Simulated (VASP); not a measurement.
# YIn (P4/mmm) in VASP: further runs

The runs below take YIn through single point, with PBEsol.

All numbers are computed with VASP 6.6.1; they aren't measurements. Logs are shortened: lines on timing, memory, paths and dates and some standing lists are left out, and cuts for length are marked.

## (1) The cell of the first run

It takes space group P4/mmm (No. 123, tetragonal). The conventional cell has a = 3.572 Å, b = 3.572 Å, c = 4.230 Å, α = 90.00°, β = 90.00°, γ = 90.00°. Y (site symmetry 4/mmm) has 8 In at 3.29 Å and 6 Y at 3.57 to 4.23 Å within 4.3 Å. In (site symmetry 4/mmm) has 8 Y at 3.29 Å and 6 In at 3.57 to 4.23 Å within 4.3 Å.

## (2) Single point, PBEsol

Input file INCAR:

```
SYSTEM = YIn
PREC     = Accurate       ! precision mode
ENCUT    = 520            ! plane-wave cutoff, eV
EDIFF    = 1E-6           ! SCF threshold, eV
ISMEAR   = -1             ! smearing method
SIGMA    = 0.1            ! smearing width, eV
LREAL    = .FALSE.        ! projectors in reciprocal space
LASPH    = .TRUE.         ! aspherical terms in the spheres
NELM     = 100            ! most SCF steps
ALGO     = Normal         ! electronic algorithm
ISIF     = 2              ! what is computed and relaxed
LWAVE    = .FALSE.        ! write WAVECAR
LCHARG   = .FALSE.        ! write CHGCAR
GGA      = PS             ! functional
NBANDS   = 19             ! bands
```

Input file KPOINTS:

```
regular mesh
0
G
  8 8 7
  0 0 0
```

Input file POSCAR:

```
YIn
1.0
    3.5717176913      0.0000000000      0.0000000000
    0.0000000000      3.5717176913      0.0000000000
    0.0000000000      0.0000000000      4.2296306632
Y In
1 1
Direct
    0.0000000000      0.0000000000      0.0000000000
    0.5000000000      0.5000000000      0.5000000000
```

Potentials or basis: VASP PAW PBE potentials, release 64 (Y_sv, In_d).

Command:

```
$ cat potpaw_PBE.64/Y_sv/POTCAR potpaw_PBE.64/In_d/POTCAR > POTCAR
$ mpirun -np 1 vasp_std > vasp.out
```

OUTCAR:

```text
SYSTEM = YIn
   PREC = Accurate
   ENCUT = 520
   EDIFF = 1E-6
   ISMEAR = -1
   LREAL = .FALSE.
   LASPH = .TRUE.
   NELM = 100
   ISIF = 2
   GGA = PS

 ion  position               nearest neighbor table
   1  0.000  0.000  0.000-   2 3.29   2 3.29   2 3.29   2 3.29   2 3.29   2 3.29   2 3.29   2 3.29

   2  0.500  0.500  0.500-   1 3.29   1 3.29   1 3.29   1 3.29   1 3.29   1 3.29   1 3.29   1 3.29

  LATTYP: Found a simple tetragonal cell.
 ALAT       =     3.5717176913
 C/A-ratio  =     1.1842007204

  Lattice vectors:

 A1 = (   3.5717176913,   0.0000000000,   0.0000000000)
 A2 = (   0.0000000000,   3.5717176913,   0.0000000000)
 A3 = (   0.0000000000,   0.0000000000,   4.2296306632)

Analysis of symmetry for initial positions (statically):
=====================================================================
 Subroutine PRICEL returns:
 Original cell was already a primitive cell.

 Routine SETGRP: Setting up the symmetry group for a
 simple tetragonal supercell.

 Subroutine GETGRP returns: Found 16 space group operations
 (whereof 16 operations were pure point group operations)
 out of a pool of 16 trial point group operations.

The static configuration has the point symmetry D_4h.

Analysis of symmetry for dynamics (positions and initial velocities):
=====================================================================
 Subroutine PRICEL returns:
 Original cell was already a primitive cell.

 Routine SETGRP: Setting up the symmetry group for a
 simple tetragonal supercell.

 Subroutine GETGRP returns: Found 16 space group operations
 (whereof 16 operations were pure point group operations)
 out of a pool of 16 trial point group operations.

The dynamic configuration has the point symmetry D_4h.

 Subroutine INISYM returns: Found 16 space group operations
 (whereof 16 operations are pure point group operations),
 and found     1 'primitive' translations

----------------------------------------------------------------------------------------

                                     Primitive cell

  volume of cell :      53.9581

  direct lattice vectors                    reciprocal lattice vectors
     3.571717691  0.000000000  0.000000000     0.279977335  0.000000000  0.000000000
     0.000000000  3.571717691  0.000000000     0.000000000  0.279977335  0.000000000
     0.000000000  0.000000000  4.229630663     0.000000000  0.000000000  0.236427263

  length of vectors
     3.571717691  3.571717691  4.229630663     0.279977335  0.279977335  0.236427263

  position of ions in fractional coordinates (direct lattice)
     0.000000000  0.000000000  0.000000000
     0.500000000  0.500000000  0.500000000

  ion indices of the primitive-cell ions
   primitive index   ion index
                 1           1
                 2           2

----------------------------------------------------------------------------------------

 KPOINTS: regular mesh

Automatic generation of k-mesh.
 Grid dimensions read from file:
 generate k-points for:    8    8    7

 Generating k-lattice:

  Cartesian coordinates                     Fractional coordinates (reciprocal lattice)
     0.034997167  0.000000000  0.000000000     0.125000000  0.000000000  0.000000000
     0.000000000  0.034997167  0.000000000     0.000000000  0.125000000  0.000000000
     0.000000000  0.000000000  0.033775323     0.000000000  0.000000000  0.142857143

  Length of vectors
     0.034997167  0.034997167  0.033775323

  Shift w.r.t. Gamma in fractional coordinates (k-lattice)
     0.000000000  0.000000000  0.000000000

 Subroutine IBZKPT returns following result:
 ===========================================

 Found     60 irreducible k-points:

 Following reciprocal coordinates:
            Coordinates               Weight
  0.000000  0.000000  0.000000      1.000000
  0.125000  0.000000  0.000000      4.000000
  0.250000  0.000000  0.000000      4.000000
  0.375000  0.000000  0.000000      4.000000
  0.500000  0.000000  0.000000      2.000000
  0.125000  0.125000  0.000000      4.000000
[... 16 lines left out ...]
  0.375000  0.125000  0.142857     16.000000
  0.500000  0.125000  0.142857      8.000000
 [... further k-points ...]
   k-points           NKPTS =     60   k-points in BZ     NKDIM =     60   number of bands    NBANDS=     19
   number of dos      NEDOS =    301   number of ions     NIONS =      2
   total plane-waves  NPLWV =  25088
   dimension x,y,z NGX =    28 NGY =   28 NGZ =   32
   dimension x,y,z NGXF=    56 NGYF=   56 NGZF=   64
   ions per type =               1   1
   NGX,Y,Z   is equivalent  to a cutoff of  13.03, 13.03, 12.58 a.u.
   NGXF,Y,Z  is equivalent  to a cutoff of  26.07, 26.07, 25.16 a.u.
 SYSTEM =  YIn
   PREC   = accura    normal or accurate (medium, high low for compatibility)
   ISTART =      0    job   : 0-new  1-cont  2-samecut
   ICHARG =      2    charge: 1-file 2-atom 10-const
   ISPIN  =      1    spin polarized calculation?
   LNONCOLLINEAR =      F non collinear calculations
   LSORBIT =      F    spin-orbit coupling
   LASPH  =      T    aspherical Exc in radial PAW
   ENCUT  =  520.0 eV  38.22 Ry    6.18 a.u.   6.64  6.64  7.86*2*pi/ulx,y,z
   NELM   =    100;   NELMIN=  2; NELMDL= -5     # of ELM steps
   EDIFF  = 0.1E-05   stopping-criterion for ELM
   LREAL  =      F    real-space projection
   EDIFFG = 0.1E-04   stopping-criterion for IOM
   NSW    =      0    number of steps for IOM
   IBRION =     -1    ionic relax: 0-MD 1-quasi-New 2-CG
   NFREE  =      0    steps in history (QN), initial steepest desc. (CG)
   ISIF   =      2    stress and relaxation
   ISYM   =      2    0-nonsym 1-usesym 2-fastsym
   POTIM  = 0.5000    time-step for ionic-motion
   TEBEG  =    0.0;   TEEND  =   0.0 temperature during run
   PSTRESS=    0.0 pullay stress
   NELECT =      24.0000    total number of electrons
   NUPDOWN=      -1.0000    fix difference up-down
   EMIN   =  10.00;   EMAX   =-10.00  energy-range for DOS
   EFERMI =   0.00;   METHOD = LEGACY
   ISMEAR =    -1;   SIGMA  =   0.10  broadening in eV -4-tet -1-fermi 0-gaus
   EFERMI_NEDOS =   21; number of points for ismear=-14 and -15
   IALGO  =     38    algorithm
   IMIX   =      4    mixing-type and parameters
     AMIX     =   0.40;   BMIX     =  1.00
     AMIX_MAG =   1.60;   BMIX_MAG =  1.00
  volume/ion in A,a.u.               =      26.98       182.06
  Fermi-wavevector in a.u.,A,eV,Ry     =   1.249663  2.361521 21.247652  1.561658
  Thomas-Fermi vector in A             =   2.383693
   LORBIT       =      0    0 simple, 1 ext, 2 COOP (PROOUT), +10 PAW based schemes
   GGA     = PS    functional components
   LHFCALC =     F    Hartree Fock is set to
   AEXX    =    0.0000 exact exchange contribution
   IVDW    =     0    specifies the selected vdW correction
   LEPSILON=     F    determine dielectric tensor
   LRPA    =     F    only Hartree local field effects (RPA)
 non-spin polarized calculation
  energy-cutoff  :      520.00
  volume of cell :       53.96
 maximum number of plane-waves:      1487
 NGX is ok and might be reduce to    28
   NGX = 13   NGY = 13   NGZ = 15

 number of electron      23.9999999 magnetization

 Free energy of the ion-electron system (eV)
  ---------------------------------------------------
  ext. energy  EPLUGINS =         0.00000000
  ---------------------------------------------------
  free energy    TOTEN  =       -10.90918224 eV

  energy without entropy =      -10.86400259  energy(sigma->0) =      -10.88659242

 E-fermi :   5.6135     XC(G=0): -10.3116

 val. band max:        5.5940777947   @ k =   0.1250   0.1250   0.2857
 cond. band min:       5.6796222294   @ k =   0.1250   0.0000   0.4286
 fundamental gap:      0.0855444348
 Fermi energy:         5.6134985239

 k-point     1 :       0.0000    0.0000    0.0000
  band No.  band energies     occupation
      1     -37.2380      2.00000
      2     -17.2628      2.00000
      3     -17.0962      2.00000
      4     -17.0962      2.00000
      5      -8.6469      2.00000
      6      -8.5640      2.00000
[... 11 lines left out ...]
     18       9.7521      0.00000
     19      11.9021      0.00000

 k-point     2 :       0.1250    0.0000    0.0000
  band No.  band energies     occupation
      1     -37.2345      2.00000
      2     -17.2583      2.00000
      3     -17.1467      2.00000
      4     -17.0922      2.00000
      5      -8.6280      2.00000
      6      -8.5519      2.00000
[... 11 lines left out ...]
     18      10.8197      0.00000
     19      12.6278      0.00000

 k-point     3 :       0.2500    0.0000    0.0000
  band No.  band energies     occupation
      1     -37.2262      2.00000
      2     -17.2661      2.00000
      3     -17.2472      2.00000
      4     -17.0825      2.00000
      5      -8.5986      2.00000
      6      -8.5219      2.00000
[... 11 lines left out ...]
     18      11.9979      0.00000
     19      12.8641      0.00000

 k-point     4 :       0.3750    0.0000    0.0000
  band No.  band energies     occupation
      1     -37.2179      2.00000
      2     -17.3825      2.00000
      3     -17.2361      2.00000
      4     -17.0728      2.00000
      5      -8.5834      2.00000
      6      -8.5385      2.00000
[... 11 lines left out ...]
     18      12.1071      0.00000
     19      13.3471      0.00000

 k-point     5 :       0.5000    0.0000    0.0000
  band No.  band energies     occupation
      1     -37.2144      2.00000
      2     -17.4298      2.00000
      3     -17.2315      2.00000
      4     -17.0687      2.00000
      5      -8.5789      2.00000
      6      -8.5454      2.00000
[... 11 lines left out ...]
     18      12.6481      0.00000
     19      13.9467      0.00000
[... 334 lines left out ...]
      2     -17.2674      2.00000
      3     -17.1442      2.00000
      4     -17.1383      2.00000
      5      -8.6046      2.00000
      6      -8.5344      2.00000
[... 11 lines left out ...]
     18      10.4525      0.00000
     19      14.2041      0.00000

 k-point    22 :       0.2500    0.1250    0.1429
  band No.  band energies     occupation
      1     -37.2223      2.00000
      2     -17.2602      2.00000
      3     -17.2535      2.00000
      4     -17.1300      2.00000
      5      -8.5683      2.00000
      6      -8.5278      2.00000
[... 11 lines left out ...]
     18      11.2965      0.00000
     19      14.0279      0.00000

 k-point    23 :       0.3750    0.1250    0.1429
  band No.  band energies     occupation
      1     -37.2141      2.00000
      2     -17.3732      2.00000
      3     -17.2422      2.00000
      4     -17.1189      2.00000
      5      -8.5532      2.00000
      6      -8.5506      2.00000
[... 11 lines left out ...]
     18      12.2940      0.00000
     19      13.1003      0.00000

 k-point    24 :       0.5000    0.1250    0.1429
  band No.  band energies     occupation
      1     -37.2106      2.00000
      2     -17.4198      2.00000
      3     -17.2369      2.00000
      4     -17.1142      2.00000
      5      -8.5604      2.00000
      6      -8.5491      2.00000
[... 11 lines left out ...]
     18      12.3456      0.00000
     19      12.5009      0.00000

 [... further k-points ...]

------------------------ aborting loop because EDIFF is reached ----------------------------------------

  FORCE on cell =-STRESS in cart. coord.  units (eV):
  Direction    XX          YY          ZZ          XY          YZ          ZX
  --------------------------------------------------------------------------------------
  -------------------------------------------------------------------------------------
  Total       -1.0933276     -1.0933276     -1.1504359      0.0000000      0.0000000      0.0000000
  in kB      -32.4641617    -32.4641617    -34.1598789      0.0000000      0.0000000      0.0000000
  external PRESSURE =     -33.0294007 kB  Pullay stress =       0.0000000 kB

 VOLUME and BASIS-vectors are now :
 -----------------------------------------------------------------------------
  energy-cutoff  :      520.00
  volume of cell :       53.96
      direct lattice vectors                 reciprocal lattice vectors
     3.571717691  0.000000000  0.000000000     0.279977335  0.000000000  0.000000000
     0.000000000  3.571717691  0.000000000     0.000000000  0.279977335  0.000000000
     0.000000000  0.000000000  4.229630663     0.000000000  0.000000000  0.236427263

 POSITION                                       TOTAL-FORCE (eV/Angst)
 -----------------------------------------------------------------------------------
      0.00000      0.00000      0.00000         0.000000      0.000000      0.000000
      1.78586      1.78586      2.11482         0.000000      0.000000      0.000000
 -----------------------------------------------------------------------------------
    total drift:                                0.000000      0.000000      0.000000

  FREE ENERGIE OF THE ION-ELECTRON SYSTEM (eV)
  ---------------------------------------------------
  free  energy   TOTEN  =       -10.9091822375 eV

  energy  without entropy=      -10.8640025947  energy(sigma->0) =      -10.88659242
```

Wall time 48 s (1 thread of Intel Xeon 6975P-C, shared host); peak memory 0.22 GiB.

What came out:

* Free energy: -10.9092 eV
* Pressure: -3.3 GPa
* Band gap on the k mesh: zero (band 12 reaches 5.81 eV, above the bottom of band 13 at 3.97 eV)

Caveat: the PAW data sets were made with another functional, which shifts forces and pressure a little; spin-orbit coupling is left out, which moves the levels of the heavy elements.

(Part 1 of 3 ends here.)
